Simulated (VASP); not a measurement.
# Settings for GaN: G0W0 in imaginary time on PBE

GaN, F-43m (no. 216), 2 atoms in the cell. PBE, GW; PAW potentials Ga_d_GW, N_GW (PBE set). VASP 6.6.1.

Wanted: quasiparticle gap at the zone centre within 0.1 eV; correction of the gap between the band edges on the mesh within 0.1 eV.

GW scheme: G0W0 low-scaling; Iterations: 1; Orbital cutoff (eV): 500.

Correction of the gap between the band edges on the mesh: the quasiparticle gap less the starting one, each between the band edges on the mesh, wherever they lie.

POSCAR:
```
GaN
1.0
    0.0000000000      2.2535006075      2.2535006075
    2.2535006075      0.0000000000      2.2535006075
    2.2535006075      2.2535006075      0.0000000000
Ga N
1 1
Direct
    0.0000000000      0.0000000000      0.0000000000
    0.2500000000      0.2500000000      0.2500000000
```

The series start from Grid for exchange (PRECFOCK): Normal; Frequency points: 12; Response cutoff (eV): 130; Band count (at most all that the basis holds): filled + 1.5 x plane waves under ENCUTGW; k mesh: 2 2 2; Groups of time points: set by MAXMEM. Each series keeps the choices made before it, and each single choice may use up half of a tolerance. Times cover all steps of a run.

## Grid for exchange (PRECFOCK)

| Grid for exchange (PRECFOCK) | Quasiparticle gap at the zone centre (eV) | Correction of the gap between the band edges on the mesh (eV) | Time (s) |
|---|---|---|---|
| Normal | 2.11 | 0.62 | 122 |
| Fast | 2.11 | 0.62 | 42 |
| Low | 2.10 | 0.61 | 42 |

Chosen: Fast, the fastest of those that stay within half of the tolerance.

## Frequency points

| Frequency points | Quasiparticle gap at the zone centre (eV) | Correction of the gap between the band edges on the mesh (eV) | Time (s) |
|---|---|---|---|
| 4 | 5.66 | 4.17 | 17 |
| 6 | 2.40 | 0.91 | 25 |
| 8 | 2.10 | 0.61 | 29 |
| 12 | 2.11 | 0.62 | 42 |
| 16 | 2.13 | 0.65 | 59 |
| 20 (reference) | 2.14 | 0.65 | 83 |

Chosen: 8, the loosest value from which every tighter one stays within half of the tolerance.

## Response cutoff (eV)

| Response cutoff (eV) | Quasiparticle gap at the zone centre (eV) | Correction of the gap between the band edges on the mesh (eV) | Time (s) |
|---|---|---|---|
| 50 | 1.93 | 0.45 | 26 |
| 100 | 2.07 | 0.58 | 27 |
| 130 | 2.10 | 0.61 | 29 |
| 150 | 2.11 | 0.62 | 28 |
| 200 (reference) | 2.13 | 0.64 | 29 |

Chosen: 130.

## Band count (at most all that the basis holds)

| Band count (at most all that the basis holds) | Quasiparticle gap at the zone centre (eV) | Correction of the gap between the band edges on the mesh (eV) | Time (s) |
|---|---|---|---|
| filled + 0.15 x plane waves under ENCUTGW | 2.16 | 0.68 | 25 |
| filled + 0.4 x plane waves under ENCUTGW | 2.14 | 0.65 | 26 |
| filled + 0.8 x plane waves under ENCUTGW | 2.12 | 0.64 | 26 |
| filled + 1.5 x plane waves under ENCUTGW | 2.10 | 0.61 | 29 |
| filled + 2.0 x plane waves under ENCUTGW (reference) | 2.09 | 0.60 | 28 |

Chosen: filled + 0.4 x plane waves under ENCUTGW.

## k mesh

| k mesh | Quasiparticle gap at the zone centre (eV) | Correction of the gap between the band edges on the mesh (eV) | Time (s) |
|---|---|---|---|
| 2 2 2 | 2.14 | 0.65 | 26 |
| 4 4 4 (reference) | 2.71 | 1.01 | 232 |

Chosen: 4 4 4; the next looser run is off by more than half of the tolerance, so convergence isn't shown beyond this value.

## Groups of time points

| Groups of time points | Quasiparticle gap at the zone centre (eV) | Correction of the gap between the band edges on the mesh (eV) | Time (s) |
|---|---|---|---|
| set by MAXMEM | 2.71 | 1.01 | 232 |
| 2 | 2.71 | 1.01 | 191 |
| 4 | 2.71 | 1.01 | 178 |

Chosen: set by MAXMEM; no other choice that stays within half of the tolerance saves 30 % of the time.

Also changed on the way: bands in all (NBANDS): 36.

A joint check of all choices isn't shown.

## The input

INCAR.step1:
```
SYSTEM = GaN
  PREC = Accurate
  ENCUT = 500
  ISMEAR = 0
  SIGMA = 0.05
  LASPH = .TRUE.
  LREAL = .FALSE.
  GGA = PE
  ALGO = Normal
  EDIFF = 1E-8
  NELM = 150
  LWAVE = .TRUE.
  LCHARG = .FALSE.
```

INCAR.step2, as INCAR.step1 but for:
```
- ALGO = Normal
- NELM = 150
+ ALGO = Exact
+ NELM = 1
+ ISTART = 1
+ NBANDS = 36
+ LOPTICS = .TRUE.
```

INCAR.step3:
```
SYSTEM = GaN
  PREC = Accurate
  ENCUT = 500
  ISMEAR = 0
  SIGMA = 0.05
  LASPH = .TRUE.
  LREAL = .FALSE.
  GGA = PE
  ALGO = G0W0R
  NBANDS = 36
  NBANDSGW = 13
  ENCUTGW = 130
  NOMEGA = 8
  PRECFOCK = Fast
  ISTART = 1
  LWAVE = .FALSE.
  LCHARG = .FALSE.
  MAXMEM = 1800
  LFOCKSTD = .TRUE.
```

KPOINTS:
```
Automatic mesh
0
Gamma
  4 4 4
  0 0 0
```

Commands (each step's output is kept before the next begins):
```
cat potpaw_PBE.64/Ga_d_GW/POTCAR potpaw_PBE.64/N_GW/POTCAR > POTCAR
cp INCAR.step1 INCAR
mpirun -np 4 vasp_std > vasp.out
cp INCAR.step2 INCAR
mpirun -np 4 vasp_std > vasp.out
cp INCAR.step3 INCAR
mpirun -np 4 vasp_std > vasp.out
```

Limits: the sum over empty states is short: their number is 0.4 times that of the plane waves under the response cutoff.

The chosen input took VASP 6.6.1 232 s on 4 cores (AMD EPYC 7R13 (Zen 3)), a shared host.

## An input that fails: NBANDS above the file's

It runs to its end, but against the unchanged starting input it is off by 6.37 eV in the quasiparticle gap at the zone centre, 6.37 eV in the correction of the gap between the band edges on the mesh.

Changes against the starting input:
```
(step 3)
- NBANDS = 124
+ NBANDS = 186
```
